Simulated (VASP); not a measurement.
# GaAg3 in VASP: a series of runs

Runs on GaAg3. Level: r2SCAN. Tasks: single point.

All numbers are computed with VASP 6.6.1; they aren't measurements. Logs are shortened: lines on timing, memory, paths and dates and some standing lists are left out, and cuts for length are marked.

## Step 1: The cell of the first run

It takes space group Pm-3m (No. 221, cubic). Conventional cell: a = 4.081 Å, b = 4.081 Å, c = 4.081 Å, α = 90.00°, β = 90.00°, γ = 90.00°. Within 3.8 Å of Ga (site symmetry m-3m) lie 12 Ag at 2.89 Å. Ag (site symmetry 4/mmm) has 4 Ga at 2.89 Å and 8 Ag at 2.89 Å within 3.8 Å.

## Step 2: Single point, r2SCAN

POSCAR reads:

```
GaAg3
1.0
    4.0812950000      0.0000000000      0.0000000000
    0.0000000000      4.0812950000      0.0000000000
    0.0000000000      0.0000000000      4.0812950000
Ga Ag
1 3
Direct
    0.0000000000      0.0000000000      0.0000000000
    0.5000000000      0.0000000000      0.5000000000
    0.0000000000      0.5000000000      0.5000000000
    0.5000000000      0.5000000000      0.0000000000
```

INCAR.step1 reads:

```
SYSTEM = GaAg3
PREC = Accurate
ENCUT = 520
ISMEAR = 1
SIGMA = 0.01
LREAL = .False.
LASPH = .True.
NELM = 100
NBANDS = 31
GGA = PE
ALGO = Normal
EDIFF = 1E-4
LWAVE = .True.
LCHARG = .False.
```

INCAR.step2 reads:

```
SYSTEM = GaAg3
PREC = Accurate
ENCUT = 520
EDIFF = 1E-7
ISMEAR = 1
SIGMA = 0.01
LREAL = .False.
LASPH = .True.
NELM = 100
ALGO = Normal
ISIF = 2
LWAVE = .False.
LCHARG = .False.
METAGGA = R2SCAN
LMIXTAU = .True.
NBANDS = 31
ISTART = 1
```

KPOINTS reads:

```
Automatic mesh
0
Gamma
  9 9 9
  0 0 0
```

Potentials or basis: VASP PAW PBE potentials, release 64 (Ga_d, Ag).

Started as:

```console
cat potpaw_PBE.64/Ga_d/POTCAR potpaw_PBE.64/Ag/POTCAR > POTCAR
cp INCAR.step1 INCAR
mpirun -np 1 vasp_std > vasp.out
cp INCAR.step2 INCAR
mpirun -np 1 vasp_std > vasp.out
```

OUTCAR:

```text
SYSTEM = GaAg3
   PREC = Accurate
   ENCUT = 520
   EDIFF = 1E-7
   ISMEAR = 1
   LREAL = .False.
   LASPH = .True.
   NELM = 100
   ISIF = 2
   METAGGA = R2SCAN
   ISTART = 1

 ion  position               nearest neighbor table
   1  0.000  0.000  0.000-   2 2.89   3 2.89   4 2.89   2 2.89   3 2.89   3 2.89   4 2.89   3 2.89
                             2 2.89   4 2.89   2 2.89   4 2.89
   2  0.500  0.000  0.500-   1 2.89   3 2.89   4 2.89   1 2.89   4 2.89   3 2.89   4 2.89   4 2.89
                             1 2.89   3 2.89   1 2.89   3 2.89
   3  0.000  0.500  0.500-   1 2.89   2 2.89   4 2.89   1 2.89   4 2.89   1 2.89   2 2.89   1 2.89
                             2 2.89   4 2.89   4 2.89   2 2.89
   4  0.500  0.500  0.000-   1 2.89   2 2.89   3 2.89   2 2.89   3 2.89   1 2.89   2 2.89   2 2.89
                             1 2.89   3 2.89   3 2.89   1 2.89

  LATTYP: Found a simple cubic cell.
 ALAT       =     4.0812950000

  Lattice vectors:

 A1 = (   4.0812950000,   0.0000000000,   0.0000000000)
 A2 = (   0.0000000000,   4.0812950000,   0.0000000000)
 A3 = (   0.0000000000,   0.0000000000,   4.0812950000)

Analysis of symmetry for initial positions (statically):
=====================================================================
 Subroutine PRICEL returns:
 Original cell was already a primitive cell.

 Routine SETGRP: Setting up the symmetry group for a
 simple cubic supercell.

 Subroutine GETGRP returns: Found 48 space group operations
 (whereof 48 operations were pure point group operations)
 out of a pool of 48 trial point group operations.

The static configuration has the point symmetry O_h .

Analysis of symmetry for dynamics (positions and initial velocities):
=====================================================================
 Subroutine PRICEL returns:
 Original cell was already a primitive cell.

 Routine SETGRP: Setting up the symmetry group for a
 simple cubic supercell.

 Subroutine GETGRP returns: Found 48 space group operations
 (whereof 48 operations were pure point group operations)
 out of a pool of 48 trial point group operations.

The dynamic configuration has the point symmetry O_h .

 Subroutine INISYM returns: Found 48 space group operations
 (whereof 48 operations are pure point group operations),
 and found     1 'primitive' translations

----------------------------------------------------------------------------------------

                                     Primitive cell

  volume of cell :      67.9820

  direct lattice vectors                    reciprocal lattice vectors
     4.081295000  0.000000000  0.000000000     0.245020269  0.000000000  0.000000000
     0.000000000  4.081295000  0.000000000     0.000000000  0.245020269  0.000000000
     0.000000000  0.000000000  4.081295000     0.000000000  0.000000000  0.245020269

  length of vectors
     4.081295000  4.081295000  4.081295000     0.245020269  0.245020269  0.245020269

  position of ions in fractional coordinates (direct lattice)
     0.000000000  0.000000000  0.000000000
     0.500000000  0.000000000  0.500000000
     0.000000000  0.500000000  0.500000000
     0.500000000  0.500000000  0.000000000

  ion indices of the primitive-cell ions
   primitive index   ion index
                 1           1
                 2           2
                 3           3
                 4           4

----------------------------------------------------------------------------------------

 KPOINTS: Automatic mesh

Automatic generation of k-mesh.
 Grid dimensions read from file:
 generate k-points for:    9    9    9

 Generating k-lattice:

  Cartesian coordinates                     Fractional coordinates (reciprocal lattice)
     0.027224474  0.000000000  0.000000000     0.111111111  0.000000000  0.000000000
     0.000000000  0.027224474  0.000000000     0.000000000  0.111111111  0.000000000
     0.000000000  0.000000000  0.027224474     0.000000000  0.000000000  0.111111111

  Length of vectors
     0.027224474  0.027224474  0.027224474

  Shift w.r.t. Gamma in fractional coordinates (k-lattice)
     0.000000000  0.000000000  0.000000000

 Subroutine IBZKPT returns following result:
 ===========================================

 Found     35 irreducible k-points:

 Following reciprocal coordinates:
            Coordinates               Weight
  0.000000  0.000000  0.000000      1.000000
  0.111111  0.000000  0.000000      6.000000
  0.222222  0.000000  0.000000      6.000000
  0.333333  0.000000  0.000000      6.000000
  0.444444  0.000000  0.000000      6.000000
  0.111111  0.111111  0.000000     12.000000
[... 16 lines left out ...]
  0.333333  0.333333  0.111111     24.000000
  0.444444  0.333333  0.111111     48.000000
 [... further k-points ...]
   k-points           NKPTS =     35   k-points in BZ     NKDIM =     35   number of bands    NBANDS=     31
   number of dos      NEDOS =    301   number of ions     NIONS =      4
   total plane-waves  NPLWV =  27000
   dimension x,y,z NGX =    30 NGY =   30 NGZ =   30
   dimension x,y,z NGXF=    60 NGYF=   60 NGZF=   60
   ions per type =               1   3
   NGX,Y,Z   is equivalent  to a cutoff of  12.22, 12.22, 12.22 a.u.
   NGXF,Y,Z  is equivalent  to a cutoff of  24.44, 24.44, 24.44 a.u.
 SYSTEM =  GaAg3
   PREC   = accura    normal or accurate (medium, high low for compatibility)
   ISTART =      1    job   : 0-new  1-cont  2-samecut
   ICHARG =      0    charge: 1-file 2-atom 10-const
   ISPIN  =      1    spin polarized calculation?
   LNONCOLLINEAR =      F non collinear calculations
   LSORBIT =      F    spin-orbit coupling
   LASPH  =      T    aspherical Exc in radial PAW
   ENCUT  =  520.0 eV  38.22 Ry    6.18 a.u.   7.59  7.59  7.59*2*pi/ulx,y,z
   NELM   =    100;   NELMIN=  2; NELMDL=  0     # of ELM steps
   EDIFF  = 0.1E-06   stopping-criterion for ELM
   LREAL  =      F    real-space projection
   EDIFFG = 0.1E-05   stopping-criterion for IOM
   NSW    =      0    number of steps for IOM
   IBRION =     -1    ionic relax: 0-MD 1-quasi-New 2-CG
   NFREE  =      0    steps in history (QN), initial steepest desc. (CG)
   ISIF   =      2    stress and relaxation
   ISYM   =      2    0-nonsym 1-usesym 2-fastsym
   POTIM  = 0.5000    time-step for ionic-motion
   TEBEG  =    0.0;   TEEND  =   0.0 temperature during run
   PSTRESS=    0.0 pullay stress
   NELECT =      46.0000    total number of electrons
   NUPDOWN=      -1.0000    fix difference up-down
   EMIN   =  10.00;   EMAX   =-10.00  energy-range for DOS
   EFERMI =   0.00;   METHOD = LEGACY
   ISMEAR =     1;   SIGMA  =   0.01  broadening in eV -4-tet -1-fermi 0-gaus
   EFERMI_NEDOS =   21; number of points for ismear=-14 and -15
   IALGO  =     38    algorithm
   IMIX   =      4    mixing-type and parameters
     AMIX     =   0.40;   BMIX     =  1.00
     AMIX_MAG =   1.60;   BMIX_MAG =  1.00
  volume/ion in A,a.u.               =      17.00       114.69
  Fermi-wavevector in a.u.,A,eV,Ry     =   1.437241  2.715991 28.105015  2.065660
  Thomas-Fermi vector in A             =   2.556340
   LORBIT       =      0    0 simple, 1 ext, 2 COOP (PROOUT), +10 PAW based schemes
   METAGGA = R2SCAN    functional components
   LHFCALC =     F    Hartree Fock is set to
   AEXX    =    0.0000 exact exchange contribution
   IVDW    =     0    specifies the selected vdW correction
   LEPSILON=     F    determine dielectric tensor
   LRPA    =     F    only Hartree local field effects (RPA)
 non-spin polarized calculation
 Methfessel and Paxton  Order N= 1 SIGMA  =   0.01
  energy-cutoff  :      520.00
  volume of cell :       67.98
 maximum number of plane-waves:      1849
   NGX = 15   NGY = 15   NGZ = 15

 number of electron      46.0000025 magnetization

 Free energy of the ion-electron system (eV)
  ---------------------------------------------------
  ext. energy  EPLUGINS =         0.00000000
  ---------------------------------------------------
  free energy    TOTEN  =       -75.39473415 eV

  energy without entropy =      -75.39471674  energy(sigma->0) =      -75.39472834

 E-fermi :   8.3353     XC(G=0): -13.0019

 val. band max:        8.2514053439   @ k =   0.4444   0.2222   0.0000
 cond. band min:       8.3371390384   @ k =   0.4444   0.3333   0.0000
 fundamental gap:      0.0857336946
 Fermi energy:         8.3352642378

 k-point     1 :       0.0000    0.0000    0.0000
  band No.  band energies     occupation
      1      -7.4399      2.00000
      2      -7.4399      2.00000
      3      -7.4301      2.00000
      4      -7.4301      2.00000
      5      -7.4301      2.00000
      6      -1.7257      2.00000
[... 23 lines left out ...]
     30      16.4553      0.00000
     31      19.1351      0.00000

 k-point     2 :       0.1111    0.0000    0.0000
  band No.  band energies     occupation
      1      -7.4388      2.00000
      2      -7.4364      2.00000
      3      -7.4298      2.00000
      4      -7.4292      2.00000
      5      -7.4292      2.00000
      6      -1.6063      2.00000
[... 23 lines left out ...]
     30      16.3122      0.00000
     31      18.5047      0.00000

 k-point     3 :       0.2222    0.0000    0.0000
  band No.  band energies     occupation
      1      -7.4359      2.00000
      2      -7.4290      2.00000
      3      -7.4274      2.00000
      4      -7.4267      2.00000
      5      -7.4267      2.00000
      6      -1.2585      2.00000
[... 23 lines left out ...]
     30      16.5320      0.00000
     31      17.3018      0.00000

 k-point     4 :       0.3333    0.0000    0.0000
  band No.  band energies     occupation
      1      -7.4327      2.00000
      2      -7.4280      2.00000
      3      -7.4239      2.00000
      4      -7.4239      2.00000
      5      -7.4173      2.00000
      6      -0.7248      2.00000
[... 23 lines left out ...]
     30      16.1773      0.00000
     31      18.5306      0.00000

 k-point     5 :       0.4444    0.0000    0.0000
  band No.  band energies     occupation
      1      -7.4307      2.00000
      2      -7.4274      2.00000
      3      -7.4221      2.00000
      4      -7.4221      2.00000
      5      -7.4107      2.00000
      6      -0.1649      2.00000
[... 23 lines left out ...]
     30      15.3944      0.00000
     31      20.7146      0.00000
[... 542 lines left out ...]
     30      17.2708      0.00000
     31      18.5758      0.00000

 k-point    22 :       0.4444    0.2222    0.1111
  band No.  band energies     occupation
      1      -7.4292      2.00000
      2      -7.4259      2.00000
      3      -7.4241      2.00000
      4      -7.4215      2.00000
      5      -7.4046      2.00000
      6       0.1038      2.00000
[... 23 lines left out ...]
     30      16.9707      0.00000
     31      18.1824      0.00000

 k-point    23 :       0.3333    0.3333    0.1111
  band No.  band energies     occupation
      1      -7.4328      2.00000
      2      -7.4254      2.00000
      3      -7.4246      2.00000
      4      -7.4189      2.00000
      5      -7.4039      2.00000
      6       0.0236      2.00000
[... 23 lines left out ...]
     30      17.7931      0.00000
     31      17.8264      0.00000

 k-point    24 :       0.4444    0.3333    0.1111
  band No.  band energies     occupation
      1      -7.4348      2.00000
      2      -7.4249      2.00000
      3      -7.4240      2.00000
      4      -7.4181      2.00000
      5      -7.3991      2.00000
      6       0.2656      2.00000
[... 23 lines left out ...]
     30      17.4236      0.00000
     31      18.2793      0.00000

 [... further k-points ...]

------------------------ aborting loop because EDIFF is reached ----------------------------------------

  FORCE on cell =-STRESS in cart. coord.  units (eV):
  Direction    XX          YY          ZZ          XY          YZ          ZX
  --------------------------------------------------------------------------------------
  -------------------------------------------------------------------------------------
  Total       -0.1112700     -0.1112700     -0.1112700     -0.0000000     -0.0000000      0.0000000
  in kB       -2.6223739     -2.6223739     -2.6223739     -0.0000000     -0.0000000      0.0000000
  external PRESSURE =      -2.6223739 kB  Pullay stress =       0.0000000 kB

 VOLUME and BASIS-vectors are now :
 -----------------------------------------------------------------------------
  energy-cutoff  :      520.00
  volume of cell :       67.98
      direct lattice vectors                 reciprocal lattice vectors
     4.081295000  0.000000000  0.000000000     0.245020269  0.000000000  0.000000000
     0.000000000  4.081295000  0.000000000     0.000000000  0.245020269  0.000000000
     0.000000000  0.000000000  4.081295000     0.000000000  0.000000000  0.245020269

 POSITION                                       TOTAL-FORCE (eV/Angst)
 -----------------------------------------------------------------------------------
      0.00000      0.00000      0.00000         0.000000      0.000000      0.000000
      2.04065      0.00000      2.04065         0.000000      0.000000      0.000000
      0.00000      2.04065      2.04065         0.000000      0.000000      0.000000
      2.04065      2.04065      0.00000         0.000000      0.000000      0.000000
 -----------------------------------------------------------------------------------
    total drift:                                0.000000      0.000000     -0.000000

  FREE ENERGIE OF THE ION-ELECTRON SYSTEM (eV)
  ---------------------------------------------------
  free  energy   TOTEN  =       -75.3947341459 eV

  energy  without entropy=      -75.3947167405  energy(sigma->0) =      -75.39472834
```

Run time: 2.3 min. Hardware: 1 thread of Intel Xeon 6975P-C (Granite Rapids), shared host; peak memory 0.21 GiB.

What came out:

```yaml
Free_energy: -75.3947 eV
Pressure: -0.3 GPa
Band_gap_on_the_k_mesh: zero (bands 23 and 24 overlap by 4.01 eV)
```

Caveat: the PAW data sets were made with another functional, which shifts forces and pressure a little.

## Step 3: Single point, r2SCAN

POSCAR reads:

```
GaAg3
1.0
    4.0812950000     -0.0612194250     -0.0612194250
   -0.0612194250      4.0812950000     -0.0612194250
   -0.0612194250     -0.0612194250      4.0812950000
Ga Ag
1 3
Direct
    0.0000000000      0.0000000000      0.0000000000
    0.5000000000      0.0000000000      0.5000000000
    0.0000000000      0.5000000000      0.5000000000
    0.5000000000      0.5000000000      0.0000000000
```

INCAR.step1 reads:

```
SYSTEM = GaAg3
ALGO     = Normal         ! electronic algorithm
EDIFF    = 1E-4           ! SCF threshold, eV
ENCUT    = 520            ! plane-wave cutoff, eV
GGA      = PE             ! functional
ISMEAR   = 1              ! smearing method
LASPH    = .TRUE.         ! aspherical terms in the spheres
LCHARG   = .FALSE.        ! write CHGCAR
LREAL    = .FALSE.        ! projectors in reciprocal space
LWAVE    = .TRUE.         ! write WAVECAR
NBANDS   = 31             ! bands
NELM     = 80             ! most SCF steps
PREC     = Accurate       ! precision mode
SIGMA    = 0.01           ! smearing width, eV
```

INCAR.step2 reads:

```
SYSTEM = GaAg3
ALGO     = Normal         ! electronic algorithm
EDIFF    = 1E-6           ! SCF threshold, eV
ENCUT    = 520            ! plane-wave cutoff, eV
ISIF     = 2              ! what is computed and relaxed
ISMEAR   = 1              ! smearing method
ISTART   = 1            
LASPH    = .TRUE.         ! aspherical terms in the spheres
LCHARG   = .FALSE.        ! write CHGCAR
LMIXTAU  = .TRUE.       
LREAL    = .FALSE.        ! projectors in reciprocal space
LWAVE    = .FALSE.        ! write WAVECAR
METAGGA  = R2SCAN         ! meta-GGA
NBANDS   = 31             ! bands
NELM     = 80             ! most SCF steps
PREC     = Accurate       ! precision mode
SIGMA    = 0.01           ! smearing width, eV
```

KPOINTS reads:

```
k-points
0
G
  9 9 9
  0 0 0
```

Potentials or basis: VASP PAW PBE potentials, release 64 (Ga_d, Ag).

Started as:

```console
cat potpaw_PBE.64/Ga_d/POTCAR potpaw_PBE.64/Ag/POTCAR > POTCAR
cp INCAR.step1 INCAR
mpirun -np 1 vasp_std > vasp.out
cp INCAR.step2 INCAR
mpirun -np 1 vasp_std > vasp.out
```

OUTCAR:

```text
SYSTEM = GaAg3
   EDIFF = 1E-6
   ENCUT = 520
   ISIF = 2
   ISMEAR = 1
   ISTART = 1
   LASPH = .TRUE.
   LREAL = .FALSE.
   METAGGA = R2SCAN
   NELM = 80
   PREC = Accurate

 ion  position               nearest neighbor table
   1  0.000  0.000  0.000-   2 2.84   3 2.84   4 2.84   3 2.84   2 2.84   4 2.84   4 2.93   2 2.93
                             2 2.93   4 2.93   3 2.93   3 2.93
   2  0.500  0.000  0.500-   1 2.84   3 2.84   4 2.84   4 2.84   1 2.84   3 2.84   4 2.93   1 2.93
[... 1022 lines left out ...]
  Direction    XX          YY          ZZ          XY          YZ          ZX
  --------------------------------------------------------------------------------------
  -------------------------------------------------------------------------------------
  Total        0.0430937      0.0430937      0.0430937      0.4561580      0.4561580      0.4561580
  in kB        1.0163111      1.0163111      1.0163111     10.7579154     10.7579154     10.7579154
  external PRESSURE =       1.0163111 kB  Pullay stress =       0.0000000 kB

 VOLUME and BASIS-vectors are now :
 -----------------------------------------------------------------------------
  energy-cutoff  :      520.00
  volume of cell :       67.94
      direct lattice vectors                 reciprocal lattice vectors
     4.081295000 -0.061219425 -0.061219425     0.245132259  0.003732979  0.003732979
    -0.061219425  4.081295000 -0.061219425     0.003732979  0.245132259  0.003732979
    -0.061219425 -0.061219425  4.081295000     0.003732979  0.003732979  0.245132259

 POSITION                                       TOTAL-FORCE (eV/Angst)
 -----------------------------------------------------------------------------------
      0.00000      0.00000      0.00000         0.000000      0.000000      0.000000
      2.01004     -0.06122      2.01004        -0.000000     -0.000000      0.000000
     -0.06122      2.01004      2.01004        -0.000000      0.000000     -0.000000
      2.01004      2.01004     -0.06122         0.000000     -0.000000      0.000000
 -----------------------------------------------------------------------------------
    total drift:                                0.000000      0.000000     -0.000000

  FREE ENERGIE OF THE ION-ELECTRON SYSTEM (eV)
  ---------------------------------------------------
  free  energy   TOTEN  =       -75.3746662659 eV

  energy  without entropy=      -75.3745770848  energy(sigma->0) =      -75.37463654
```

Wall time 3.9 min (1 thread of Intel Xeon 6975P-C (Granite Rapids), shared host); peak memory 0.28 GiB.

What came out:

| Quantity | Value |
| --- | --- |
| Free energy | -75.3747 eV |
| Pressure | 0.1 GPa |
| Band gap on the k mesh | zero (bands 23 and 24 overlap by 3.91 eV) |

Caveat: the PAW data sets were made with another functional, which shifts forces and pressure a little.

The gap in the log of VASP goes by the Fermi energy; the results here count the filled bands.